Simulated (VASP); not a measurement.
# Pt2W (Immm) in VASP: single point with PBEsol

Aim: the single point of Pt2W with PBEsol.

All numbers are computed with VASP 6.6.1; they aren't measurements. Logs are shortened: lines on timing, memory, paths and dates and some standing lists are left out, and cuts for length are marked.

### Step 1. The cell of the first run

Symmetry: Immm, No. 71, orthorhombic system. Conventional cell: a = 2.773 Å, b = 3.964 Å, c = 8.307 Å, α = 90.00°, β = 90.00°, γ = 90.00°. Within 3.6 Å of Pt (site symmetry mm2) lie 7 Pt at 2.71 to 2.82 Å and 5 W at 2.77 to 2.80 Å. W (site symmetry mmm) has 2 W at 2.77 Å and 10 Pt at 2.77 to 2.80 Å within 3.7 Å.

### Step 2. Single point, PBEsol

Contents of INCAR:

```
ALGO = Fast ; EDIFF = 1E-6
ENCUT = 520 ; GGA = PS
ISIF = 2 ; ISMEAR = 0
LASPH = True ; LCHARG = False
LREAL = False ; LWAVE = False
NBANDS = 24 ; NELM = 80
PREC = Accurate ; SIGMA = 0.05
```

Contents of KPOINTS:

```
k-points
0
Gamma
  14 14 14
```

Contents of POSCAR:

```
Pt2W
1.0
   -1.3863667527      1.9822037087      4.1532643110
    1.3863667527     -1.9822037087      4.1532643110
    1.3863667527      1.9822037087     -4.1532643110
Pt W
2 1
Direct
    0.6632247000      0.6632247000      0.0000000000
    0.3367753000      0.3367753000      0.0000000000
    0.0000000000      0.0000000000      0.0000000000
```

Potentials or basis: VASP PAW PBE potentials, release 64 (Pt, W_sv).

Run with:

```
$ cat potpaw_PBE.64/Pt/POTCAR potpaw_PBE.64/W_sv/POTCAR > POTCAR
$ mpirun -np 1 vasp_std > vasp.out
```

OUTCAR:

```text
EDIFF = 1E-6
   ENCUT = 520
   GGA = PS
   ISIF = 2
   ISMEAR = 0
   LASPH = True
   LREAL = False
   NELM = 80
   PREC = Accurate

 ion  position               nearest neighbor table
   1  0.663  0.663  0.000-   2 2.71   3 2.77   3 2.77   3 2.77   3 2.77   3 2.80   2 2.82   2 2.82
                             2 2.82   2 2.82
   2  0.337  0.337  0.000-   1 2.71   3 2.77   3 2.77   3 2.77   3 2.77   3 2.80   1 2.82   1 2.82
                             1 2.82   1 2.82
   3  0.000  0.000  0.000-   1 2.77   1 2.77   1 2.77   2 2.77   1 2.77   2 2.77   2 2.77   2 2.77
                             1 2.80   2 2.80

  LATTYP: Found a body centered orthorhombic cell.
 ALAT       =     2.7727335054
 B/A-ratio  =     1.4297830677
 C/A-ratio  =     2.9957904738

  Lattice vectors:

 A1 = (  -1.3863667527,   1.9822037087,   4.1532643110)
 A2 = (   1.3863667527,  -1.9822037087,   4.1532643110)
 A3 = (   1.3863667527,   1.9822037087,  -4.1532643110)

Analysis of symmetry for initial positions (statically):
=====================================================================
 Subroutine PRICEL returns:
 Original cell was already a primitive cell.

 Routine SETGRP: Setting up the symmetry group for a
 body centered orthorhombic supercell.

 Subroutine GETGRP returns: Found  8 space group operations
 (whereof  8 operations were pure point group operations)
 out of a pool of  8 trial point group operations.

The static configuration has the point symmetry D_2h.

Analysis of symmetry for dynamics (positions and initial velocities):
=====================================================================
 Subroutine PRICEL returns:
 Original cell was already a primitive cell.

 Routine SETGRP: Setting up the symmetry group for a
 body centered orthorhombic supercell.

 Subroutine GETGRP returns: Found  8 space group operations
 (whereof  8 operations were pure point group operations)
 out of a pool of  8 trial point group operations.

The dynamic configuration has the point symmetry D_2h.

 Subroutine INISYM returns: Found  8 space group operations
 (whereof  8 operations are pure point group operations),
 and found     1 'primitive' translations

----------------------------------------------------------------------------------------

                                     Primitive cell

  volume of cell :      45.6537

  direct lattice vectors                    reciprocal lattice vectors
    -1.386366753  1.982203709  4.153264311     0.000000000  0.252244508  0.120387233
     1.386366753 -1.982203709  4.153264311     0.360654927  0.000000000  0.120387233
     1.386366753  1.982203709 -4.153264311     0.360654927  0.252244508  0.000000000

  length of vectors
     4.806323829  4.806323829  4.806323829     0.279500229  0.380217125  0.440112791

  position of ions in fractional coordinates (direct lattice)
     0.663224700  0.663224700  0.000000000
     0.336775300  0.336775300  0.000000000
     0.000000000  0.000000000  0.000000000

  ion indices of the primitive-cell ions
   primitive index   ion index
                 1           1
                 2           2
                 3           3

----------------------------------------------------------------------------------------

 KPOINTS: k-points

Automatic generation of k-mesh.
 Grid dimensions read from file:
 generate k-points for:   14   14   14

 Generating k-lattice:

  Cartesian coordinates                     Fractional coordinates (reciprocal lattice)
     0.000000000  0.018017465  0.008599088     0.071428571  0.000000000 -0.000000000
     0.025761066  0.000000000  0.008599088     0.000000000  0.071428571  0.000000000
     0.025761066  0.018017465  0.000000000    -0.000000000  0.000000000  0.071428571

  Length of vectors
     0.019964302  0.027158366  0.031436628

  Shift w.r.t. Gamma in fractional coordinates (k-lattice)
     0.000000000  0.000000000  0.000000000

 Subroutine IBZKPT returns following result:
 ===========================================

 Found    428 irreducible k-points:

 Following reciprocal coordinates:
            Coordinates               Weight
  0.000000  0.000000  0.000000      1.000000
  0.071429  0.000000  0.000000      4.000000
  0.142857  0.000000 -0.000000      4.000000
  0.214286  0.000000  0.000000      4.000000
  0.285714  0.000000 -0.000000      4.000000
  0.357143 -0.000000  0.000000      4.000000
[... 16 lines left out ...]
  0.000000  0.142857 -0.000000      4.000000
  0.071429  0.142857 -0.000000      8.000000
 [... further k-points ...]
   k-points           NKPTS =    428   k-points in BZ     NKDIM =    428   number of bands    NBANDS=     24
   number of dos      NEDOS =    301   number of ions     NIONS =      3
   total plane-waves  NPLWV =  46656
   dimension x,y,z NGX =    36 NGY =   36 NGZ =   36
   dimension x,y,z NGXF=    72 NGYF=   72 NGZF=   72
   ions per type =               2   1
   NGX,Y,Z   is equivalent  to a cutoff of  12.45, 12.45, 12.45 a.u.
   NGXF,Y,Z  is equivalent  to a cutoff of  24.90, 24.90, 24.90 a.u.
 SYSTEM =  unknown system
   PREC   = accura    normal or accurate (medium, high low for compatibility)
   ISTART =      0    job   : 0-new  1-cont  2-samecut
   ICHARG =      2    charge: 1-file 2-atom 10-const
   ISPIN  =      1    spin polarized calculation?
   LNONCOLLINEAR =      F non collinear calculations
   LSORBIT =      F    spin-orbit coupling
   LASPH  =      T    aspherical Exc in radial PAW
   ENCUT  =  520.0 eV  38.22 Ry    6.18 a.u.   8.94  8.94  8.94*2*pi/ulx,y,z
   NELM   =     80;   NELMIN=  2; NELMDL= -5     # of ELM steps
   EDIFF  = 0.1E-05   stopping-criterion for ELM
   LREAL  =      F    real-space projection
   EDIFFG = 0.1E-04   stopping-criterion for IOM
   NSW    =      0    number of steps for IOM
   IBRION =     -1    ionic relax: 0-MD 1-quasi-New 2-CG
   NFREE  =      0    steps in history (QN), initial steepest desc. (CG)
   ISIF   =      2    stress and relaxation
   ISYM   =      2    0-nonsym 1-usesym 2-fastsym
   POTIM  = 0.5000    time-step for ionic-motion
   TEBEG  =    0.0;   TEEND  =   0.0 temperature during run
   PSTRESS=    0.0 pullay stress
   NELECT =      34.0000    total number of electrons
   NUPDOWN=      -1.0000    fix difference up-down
   EMIN   =  10.00;   EMAX   =-10.00  energy-range for DOS
   EFERMI =   0.00;   METHOD = LEGACY
   ISMEAR =     0;   SIGMA  =   0.05  broadening in eV -4-tet -1-fermi 0-gaus
   EFERMI_NEDOS =   21; number of points for ismear=-14 and -15
   IALGO  =     68    algorithm
   IMIX   =      4    mixing-type and parameters
     AMIX     =   0.40;   BMIX     =  1.00
     AMIX_MAG =   1.60;   BMIX_MAG =  1.00
  volume/ion in A,a.u.               =      15.22       102.70
  Fermi-wavevector in a.u.,A,eV,Ry     =   1.483915  2.804194 29.960096  2.202005
  Thomas-Fermi vector in A             =   2.597517
   LORBIT       =      0    0 simple, 1 ext, 2 COOP (PROOUT), +10 PAW based schemes
   GGA     = PS    functional components
   LHFCALC =     F    Hartree Fock is set to
   AEXX    =    0.0000 exact exchange contribution
   IVDW    =     0    specifies the selected vdW correction
   LEPSILON=     F    determine dielectric tensor
   LRPA    =     F    only Hartree local field effects (RPA)
 non-spin polarized calculation
 RMM-DIIS sequential band-by-band and
 Gauss-broadening in eV      SIGMA  =   0.05
  energy-cutoff  :      520.00
  volume of cell :       45.65
 maximum number of plane-waves:      1250
   NGX = 17   NGY = 17   NGZ = 17

 number of electron      34.0000000 magnetization

 Free energy of the ion-electron system (eV)
  ---------------------------------------------------
  ext. energy  EPLUGINS =         0.00000000
  ---------------------------------------------------
  free energy    TOTEN  =       -28.83435813 eV

  energy without entropy =      -28.83114581  energy(sigma->0) =      -28.83275197

 E-fermi :  11.6771     XC(G=0): -13.7277

 val. band max:       11.6755947488   @ k =  -0.2857   0.4286  -0.0000
 cond. band min:      11.6778742324   @ k =  -0.4286   0.4286   0.2857
 fundamental gap:      0.0022794836
 Fermi energy:        11.6770834514

 k-point     1 :       0.0000    0.0000    0.0000
  band No.  band energies     occupation
      1     -62.9528      2.00000
      2     -27.2106      2.00000
      3     -27.1553      2.00000
      4     -26.6215      2.00000
      5       1.1250      2.00000
      6       5.3852      2.00000
[... 16 lines left out ...]
     23      20.4765      0.00000
     24      20.8812      0.00000

 k-point     2 :       0.0714    0.0000    0.0000
  band No.  band energies     occupation
      1     -62.9528      2.00000
      2     -27.2105      2.00000
      3     -27.1562      2.00000
      4     -26.6215      2.00000
      5       1.2126      2.00000
      6       5.3462      2.00000
[... 16 lines left out ...]
     23      19.5427      0.00000
     24      20.1864      0.00000

 k-point     3 :       0.1429    0.0000   -0.0000
  band No.  band energies     occupation
      1     -62.9527      2.00000
      2     -27.2101      2.00000
      3     -27.1589      2.00000
      4     -26.6215      2.00000
      5       1.4706      2.00000
      6       5.2473      2.00000
[... 16 lines left out ...]
     23      18.0612      0.00000
     24      19.4164      0.00000
[... 514 lines left out ...]
 k-point    23 :       0.0000    0.1429   -0.0000
  band No.  band energies     occupation
      1     -62.9434      2.00000
      2     -27.1947      2.00000
      3     -27.1397      2.00000
      4     -26.7741      2.00000
      5       1.7515      2.00000
      6       5.7348      2.00000
[... 16 lines left out ...]
     23      20.2471      0.00000
     24      20.9614      0.00000

 k-point    24 :       0.0714    0.1429   -0.0000
  band No.  band energies     occupation
      1     -62.9434      2.00000
      2     -27.1949      2.00000
      3     -27.1405      2.00000
      4     -26.7740      2.00000
      5       1.8934      2.00000
      6       5.6634      2.00000
[... 16 lines left out ...]
     23      19.4216      0.00000
     24      20.7206      0.00000

 [... further k-points ...]

------------------------ aborting loop because EDIFF is reached ----------------------------------------

  FORCE on cell =-STRESS in cart. coord.  units (eV):
  Direction    XX          YY          ZZ          XY          YZ          ZX
  --------------------------------------------------------------------------------------
  -------------------------------------------------------------------------------------
  Total       -1.2560091     -1.6121243     -1.4944153      0.0000000      0.0000000      0.0000000
  in kB      -44.0785598    -56.5761171    -52.4452203      0.0000000      0.0000000      0.0000000
  external PRESSURE =     -51.0332991 kB  Pullay stress =       0.0000000 kB

 VOLUME and BASIS-vectors are now :
 -----------------------------------------------------------------------------
  energy-cutoff  :      520.00
  volume of cell :       45.65
      direct lattice vectors                 reciprocal lattice vectors
    -1.386366753  1.982203709  4.153264311     0.000000000  0.252244508  0.120387233
     1.386366753 -1.982203709  4.153264311     0.360654927  0.000000000  0.120387233
     1.386366753  1.982203709 -4.153264311     0.360654927  0.252244508  0.000000000

 POSITION                                       TOTAL-FORCE (eV/Angst)
 -----------------------------------------------------------------------------------
      0.00000      0.00000      5.50909        -0.000000      0.000000     -0.014371
      0.00000      0.00000      2.79743         0.000000     -0.000000      0.014371
      0.00000      0.00000      0.00000         0.000000     -0.000000     -0.000000
 -----------------------------------------------------------------------------------
    total drift:                               -0.000000     -0.000000      0.000000

  FREE ENERGIE OF THE ION-ELECTRON SYSTEM (eV)
  ---------------------------------------------------
  free  energy   TOTEN  =       -28.8343581281 eV

  energy  without entropy=      -28.8311458149  energy(sigma->0) =      -28.83275197
```

Run time: 5.9 min. Hardware: 1 thread of Intel Xeon Platinum 8488C (Sapphire Rapids), shared host; peak memory 0.56 GiB.

Results:

| Item | Value |
| --- | --- |
| Free energy | -28.8344 eV |
| Pressure | -5.1 GPa |
| Largest force | 0.014 eV/Å |
| Band gap on the k mesh | zero (bands 17 and 18 overlap by 2.33 eV) |

Forces on the atoms (eV/Å):
```
Pt   0.000  0.000 -0.014
Pt   0.000  0.000  0.014
W    0.000  0.000  0.000
```

Levels at points of the mesh, in eV from the Fermi level:
```tsv
k point	band 14	band 15	band 16	band 17	band 18	band 19	band 20	band 21
(0.00, 0.00, 0.00)	-2.49	-2.18	-2.13	-1.30	-0.79	1.47	2.57	3.91
(0.50, 0.00, 0.00)	-2.34	-2.20	-1.66	-1.09	-0.65	0.90	1.63	2.25
(0.00, 0.50, 0.00)	-1.68	0.15	0.44	0.78	1.55	1.67	1.86	2.41
(0.50, 0.50, 0.00)	-2.69	-0.66	-0.65	-0.43	0.64	1.23	3.13	4.85
(0.50, 0.50, 0.50)	-2.22	-2.02	-1.83	-0.99	1.50	1.81	1.85	2.36
```

Caveat: the cell stands under tension; the PAW data sets were made with another functional, which shifts forces and pressure a little; spin-orbit coupling is left out, which moves the levels of the heavy elements.
